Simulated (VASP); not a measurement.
# K2CuBiCl6 (Fm-3m) in VASP: single point with r2SCAN

Aim: the single point of K2CuBiCl6 with r2SCAN.

Program: VASP 6.6.1. These are calculated values, not measurements. Logs are shortened: lines on timing, memory, paths and dates and some standing lists are left out, and cuts for length are marked.

## Step 1: Starting point

It takes space group Fm-3m (No. 225, cubic). The conventional cell has a = 10.466 Å, b = 10.466 Å, c = 10.466 Å, α = 90.00°, β = 90.00°, γ = 90.00°. K (site symmetry -43m) is surrounded by 12 Cl at 3.70 Å. Cu (site symmetry m-3m) is surrounded by 6 Cl at 2.51 Å. Bi (site symmetry m-3m) has 6 Cl at 2.73 Å as nearest neighbours. Cl (site symmetry 4mm) is surrounded by 1 Cu at 2.51 Å and 1 Bi at 2.73 Å.

The cell comes from a database or a generator and needn't be the stable form of this composition.

## Step 2: Single point, r2SCAN

POSCAR reads:

```
K2CuBiCl6
1.0
    0.0000000000      5.2331070000      5.2331070000
    5.2331070000      0.0000000000      5.2331070000
    5.2331070000      5.2331070000      0.0000000000
K Cu Bi Cl
2 1 1 6
Direct
    0.7500000000      0.7500000000      0.7500000000
    0.2500000000      0.2500000000      0.2500000000
    0.5000000000      0.5000000000      0.5000000000
    0.0000000000      0.0000000000      0.0000000000
    0.7394229996      0.2605770004      0.2605770004
    0.2605770004      0.2605770004      0.7394229996
    0.2605770004      0.7394229996      0.7394229996
    0.2605770004      0.7394229996      0.2605770004
    0.7394229996      0.2605770004      0.7394229996
    0.7394229996      0.7394229996      0.2605770004
```

INCAR.step1 reads:

```
SYSTEM = K2CuBiCl6
PREC = Accurate
ENCUT = 520
ISMEAR = -1
SIGMA = 0.05
LREAL = .False.
LASPH = .True.
NELM = 100
NBANDS = 54
GGA = PE
ALGO = Normal
EDIFF = 1E-4
LWAVE = .True.
LCHARG = .False.
```

INCAR.step2 reads:

```
SYSTEM = K2CuBiCl6
PREC = Accurate
ENCUT = 520
EDIFF = 1E-6
ISMEAR = -1
SIGMA = 0.05
LREAL = .False.
LASPH = .True.
NELM = 100
ALGO = Normal
ISIF = 2
LWAVE = .False.
LCHARG = .False.
METAGGA = R2SCAN
LMIXTAU = .True.
NBANDS = 54
ISTART = 1
```

KPOINTS reads:

```
Automatic mesh
0
Gamma
  3 3 3
  0 0 0
```

Potentials or basis: VASP PAW PBE potentials, release 64 (K_sv, Cu, Bi_d, Cl).

On the command line:

```
> cat potpaw_PBE.64/K_sv/POTCAR potpaw_PBE.64/Cu/POTCAR potpaw_PBE.64/Bi_d/POTCAR potpaw_PBE.64/Cl/POTCAR > POTCAR
> cp INCAR.step1 INCAR
> mpirun -np 1 vasp_std > vasp.out
> cp INCAR.step2 INCAR
> mpirun -np 1 vasp_std > vasp.out
```

OUTCAR:

```text
SYSTEM = K2CuBiCl6
   PREC = Accurate
   ENCUT = 520
   EDIFF = 1E-6
   ISMEAR = -1
   LREAL = .False.
   LASPH = .True.
   NELM = 100
   ISIF = 2
   METAGGA = R2SCAN
   ISTART = 1

 ion  position               nearest neighbor table
   1  0.750  0.750  0.750-
   2  0.250  0.250  0.250-
   3  0.500  0.500  0.500-   5 2.51   6 2.51   7 2.51   8 2.51   9 2.51  10 2.51
   4  0.000  0.000  0.000-   5 2.73   6 2.73   7 2.73   8 2.73   9 2.73  10 2.73
   5  0.739  0.261  0.261-   3 2.51   4 2.73
   6  0.261  0.261  0.739-   3 2.51   4 2.73
   7  0.261  0.739  0.739-   3 2.51   4 2.73
   8  0.261  0.739  0.261-   3 2.51   4 2.73
   9  0.739  0.261  0.739-   3 2.51   4 2.73
  10  0.739  0.739  0.261-   3 2.51   4 2.73

  LATTYP: Found a face centered cubic cell.
 ALAT       =    10.4662140000

  Lattice vectors:

 A1 = (   0.0000000000,   5.2331070000,   5.2331070000)
 A2 = (   5.2331070000,   0.0000000000,   5.2331070000)
 A3 = (   5.2331070000,   5.2331070000,   0.0000000000)

Analysis of symmetry for initial positions (statically):
=====================================================================
 Subroutine PRICEL returns:
 Original cell was already a primitive cell.

 Routine SETGRP: Setting up the symmetry group for a
 face centered cubic supercell.

 Subroutine GETGRP returns: Found 48 space group operations
 (whereof 48 operations were pure point group operations)
 out of a pool of 48 trial point group operations.

The static configuration has the point symmetry O_h .

Analysis of symmetry for dynamics (positions and initial velocities):
=====================================================================
 Subroutine PRICEL returns:
 Original cell was already a primitive cell.

 Routine SETGRP: Setting up the symmetry group for a
 face centered cubic supercell.

 Subroutine GETGRP returns: Found 48 space group operations
 (whereof 48 operations were pure point group operations)
 out of a pool of 48 trial point group operations.

The dynamic configuration has the point symmetry O_h .

 Subroutine INISYM returns: Found 48 space group operations
 (whereof 48 operations are pure point group operations),
 and found     1 'primitive' translations

----------------------------------------------------------------------------------------

                                     Primitive cell

  volume of cell :     286.6215

  direct lattice vectors                    reciprocal lattice vectors
     0.000000000  5.233107000  5.233107000    -0.095545533  0.095545533  0.095545533
     5.233107000  0.000000000  5.233107000     0.095545533 -0.095545533  0.095545533
     5.233107000  5.233107000  0.000000000     0.095545533  0.095545533 -0.095545533

  length of vectors
     7.400730893  7.400730893  7.400730893     0.165489718  0.165489718  0.165489718

  position of ions in fractional coordinates (direct lattice)
     0.750000000  0.750000000  0.750000000
     0.250000000  0.250000000  0.250000000
     0.500000000  0.500000000  0.500000000
     0.000000000  0.000000000  0.000000000
     0.739423000  0.260577000  0.260577000
     0.260577000  0.260577000  0.739423000
     0.260577000  0.739423000  0.739423000
     0.260577000  0.739423000  0.260577000
     0.739423000  0.260577000  0.739423000
     0.739423000  0.739423000  0.260577000

  ion indices of the primitive-cell ions
   primitive index   ion index
                 1           1
                 2           2
                 3           3
                 4           4
                 5           5
                 6           6
                 7           7
                 8           8
                 9           9
                10          10

----------------------------------------------------------------------------------------

 KPOINTS: Automatic mesh

Automatic generation of k-mesh.
 Grid dimensions read from file:
 generate k-points for:    3    3    3

 Generating k-lattice:

  Cartesian coordinates                     Fractional coordinates (reciprocal lattice)
    -0.031848511  0.031848511  0.031848511     0.333333333  0.000000000  0.000000000
     0.031848511 -0.031848511  0.031848511     0.000000000  0.333333333  0.000000000
     0.031848511  0.031848511 -0.031848511     0.000000000  0.000000000  0.333333333

  Length of vectors
     0.055163239  0.055163239  0.055163239

  Shift w.r.t. Gamma in fractional coordinates (k-lattice)
     0.000000000  0.000000000  0.000000000

 Subroutine IBZKPT returns following result:
 ===========================================

 Found      4 irreducible k-points:

 Following reciprocal coordinates:
            Coordinates               Weight
  0.000000  0.000000  0.000000      1.000000
  0.333333  0.000000  0.000000      8.000000
  0.333333  0.333333  0.000000      6.000000
 -0.333333  0.333333  0.000000     12.000000
   k-points           NKPTS =      4   k-points in BZ     NKDIM =      4   number of bands    NBANDS=     54
   number of dos      NEDOS =    301   number of ions     NIONS =     10
   total plane-waves  NPLWV = 175616
   dimension x,y,z NGX =    56 NGY =   56 NGZ =   56
   dimension x,y,z NGXF=   112 NGYF=  112 NGZF=  112
   ions per type =               2   1   1   6
   NGX,Y,Z   is equivalent  to a cutoff of  12.58, 12.58, 12.58 a.u.
   NGXF,Y,Z  is equivalent  to a cutoff of  25.16, 25.16, 25.16 a.u.
 SYSTEM =  K2CuBiCl6
   PREC   = accura    normal or accurate (medium, high low for compatibility)
   ISTART =      1    job   : 0-new  1-cont  2-samecut
   ICHARG =      0    charge: 1-file 2-atom 10-const
   ISPIN  =      1    spin polarized calculation?
   LNONCOLLINEAR =      F non collinear calculations
   LSORBIT =      F    spin-orbit coupling
   LASPH  =      T    aspherical Exc in radial PAW
   ENCUT  =  520.0 eV  38.22 Ry    6.18 a.u.  13.76 13.76 13.76*2*pi/ulx,y,z
   NELM   =    100;   NELMIN=  2; NELMDL=  0     # of ELM steps
   EDIFF  = 0.1E-05   stopping-criterion for ELM
   LREAL  =      F    real-space projection
   EDIFFG = 0.1E-04   stopping-criterion for IOM
   NSW    =      0    number of steps for IOM
   IBRION =     -1    ionic relax: 0-MD 1-quasi-New 2-CG
   NFREE  =      0    steps in history (QN), initial steepest desc. (CG)
   ISIF   =      2    stress and relaxation
   ISYM   =      2    0-nonsym 1-usesym 2-fastsym
   POTIM  = 0.5000    time-step for ionic-motion
   TEBEG  =    0.0;   TEEND  =   0.0 temperature during run
   PSTRESS=    0.0 pullay stress
   NELECT =      86.0000    total number of electrons
   NUPDOWN=      -1.0000    fix difference up-down
   EMIN   =  10.00;   EMAX   =-10.00  energy-range for DOS
   EFERMI =   0.00;   METHOD = LEGACY
   ISMEAR =    -1;   SIGMA  =   0.05  broadening in eV -4-tet -1-fermi 0-gaus
   EFERMI_NEDOS =   21; number of points for ismear=-14 and -15
   IALGO  =     38    algorithm
   IMIX   =      4    mixing-type and parameters
     AMIX     =   0.40;   BMIX     =  1.00
     AMIX_MAG =   1.60;   BMIX_MAG =  1.00
  volume/ion in A,a.u.               =      28.66       193.42
  Fermi-wavevector in a.u.,A,eV,Ry     =   1.095985  2.071112 16.343095  1.201184
  Thomas-Fermi vector in A             =   2.232319
   LORBIT       =      0    0 simple, 1 ext, 2 COOP (PROOUT), +10 PAW based schemes
   METAGGA = R2SCAN    functional components
   LHFCALC =     F    Hartree Fock is set to
   AEXX    =    0.0000 exact exchange contribution
   IVDW    =     0    specifies the selected vdW correction
   LEPSILON=     F    determine dielectric tensor
   LRPA    =     F    only Hartree local field effects (RPA)
 non-spin polarized calculation
  energy-cutoff  :      520.00
  volume of cell :      286.62
 maximum number of plane-waves:      7740
   NGX = 27   NGY = 27   NGZ = 27

 number of electron      86.0000009 magnetization

 Free energy of the ion-electron system (eV)
  ---------------------------------------------------
  ext. energy  EPLUGINS =         0.00000000
  ---------------------------------------------------
  free energy    TOTEN  =      -132.12195201 eV

  energy without entropy =     -132.12195192  energy(sigma->0) =     -132.12195196

 E-fermi :   2.6229     XC(G=0):  -8.5138

 val. band max:        1.7709716080   @ k =  -0.3333   0.3333   0.0000
 cond. band min:       3.4371679895   @ k =   0.3333   0.0000   0.0000
 fundamental gap:      1.6661963815
 Fermi energy:         2.6228821852

 k-point     1 :       0.0000    0.0000    0.0000
  band No.  band energies     occupation
      1     -29.8210      2.00000
      2     -29.8202      2.00000
      3     -22.6626      2.00000
      4     -22.6626      2.00000
      5     -22.6179      2.00000
      6     -22.6179      2.00000
[... 46 lines left out ...]
     53       8.0288      0.00000
     54       8.0288      0.00000

 k-point     2 :       0.3333    0.0000    0.0000
  band No.  band energies     occupation
      1     -29.8208      2.00000
      2     -29.8204      2.00000
      3     -22.6627      2.00000
      4     -22.6627      2.00000
      5     -22.6179      2.00000
      6     -22.6179      2.00000
[... 46 lines left out ...]
     53       8.4753      0.00000
     54       8.4754      0.00000

 k-point     3 :       0.3333    0.3333    0.0000
  band No.  band energies     occupation
      1     -29.8208      2.00000
      2     -29.8204      2.00000
      3     -22.6627      2.00000
      4     -22.6626      2.00000
      5     -22.6179      2.00000
      6     -22.6179      2.00000
[... 46 lines left out ...]
     53       8.6943      0.00000
     54       8.7025      0.00000

 k-point     4 :      -0.3333    0.3333    0.0000
  band No.  band energies     occupation
      1     -29.8206      2.00000
      2     -29.8206      2.00000
      3     -22.6627      2.00000
      4     -22.6627      2.00000
      5     -22.6179      2.00000
      6     -22.6179      2.00000
[... 46 lines left out ...]
     53       8.6614      0.00000
     54       8.8458      0.00000

------------------------ aborting loop because EDIFF is reached ----------------------------------------

  FORCE on cell =-STRESS in cart. coord.  units (eV):
  Direction    XX          YY          ZZ          XY          YZ          ZX
  --------------------------------------------------------------------------------------
  -------------------------------------------------------------------------------------
  Total       -1.9462774     -1.9462774     -1.9462774     -0.0000000     -0.0000000      0.0000000
  in kB      -10.8794383    -10.8794383    -10.8794383     -0.0000000     -0.0000000      0.0000000
  external PRESSURE =     -10.8794383 kB  Pullay stress =       0.0000000 kB

 VOLUME and BASIS-vectors are now :
 -----------------------------------------------------------------------------
  energy-cutoff  :      520.00
  volume of cell :      286.62
      direct lattice vectors                 reciprocal lattice vectors
     0.000000000  5.233107000  5.233107000    -0.095545533  0.095545533  0.095545533
     5.233107000  0.000000000  5.233107000     0.095545533 -0.095545533  0.095545533
     5.233107000  5.233107000  0.000000000     0.095545533  0.095545533 -0.095545533

 POSITION                                       TOTAL-FORCE (eV/Angst)
 -----------------------------------------------------------------------------------
      7.84966      7.84966      7.84966         0.000000      0.000000      0.000000
      2.61655      2.61655      2.61655         0.000000      0.000000      0.000000
      5.23311      5.23311      5.23311        -0.000000      0.000000     -0.000000
      0.00000      0.00000      0.00000        -0.000000      0.000000      0.000000
      2.72725      5.23311      5.23311        -0.014082      0.000000      0.000000
      5.23311      5.23311      2.72725        -0.000000      0.000000     -0.014082
      7.73896      5.23311      5.23311         0.014082      0.000000      0.000000
      5.23311      2.72725      5.23311        -0.000000     -0.014082      0.000000
      5.23311      7.73896      5.23311        -0.000000      0.014082      0.000000
      5.23311      5.23311      7.73896        -0.000000      0.000000      0.014082
 -----------------------------------------------------------------------------------
    total drift:                                0.000000      0.000000      0.000000

  FREE ENERGIE OF THE ION-ELECTRON SYSTEM (eV)
  ---------------------------------------------------
  free  energy   TOTEN  =      -132.1219520075 eV

  energy  without entropy=     -132.1219519184  energy(sigma->0) =     -132.12195196
```

It took 3.4 min on 1 thread of AMD EPYC 9R45 (Zen 5), shared host; peak memory 0.46 GiB.

What came out:

* Free energy: -132.1220 eV
* Pressure: -1.1 GPa
* Largest force: 0.014 eV/Å
* Band gap on the k mesh: 1.67 eV, indirect (least direct gap 2.07 eV)

Forces on the atoms (eV/Å):
```
K    0.000  0.000  0.000
K    0.000  0.000  0.000
Cu   0.000  0.000  0.000
Bi   0.000  0.000  0.000
Cl  -0.014  0.000  0.000
Cl   0.000  0.000 -0.014
Cl   0.014  0.000  0.000
Cl   0.000 -0.014  0.000
Cl   0.000  0.014  0.000
Cl   0.000  0.000  0.014
```

Caveat: the PAW data sets were made with another functional, which shifts forces and pressure a little; spin-orbit coupling is left out, which as a rule narrows the gap of such compounds by several tenths of an eV; an odd mesh through Γ misses points on the zone boundary, where band edges often lie.
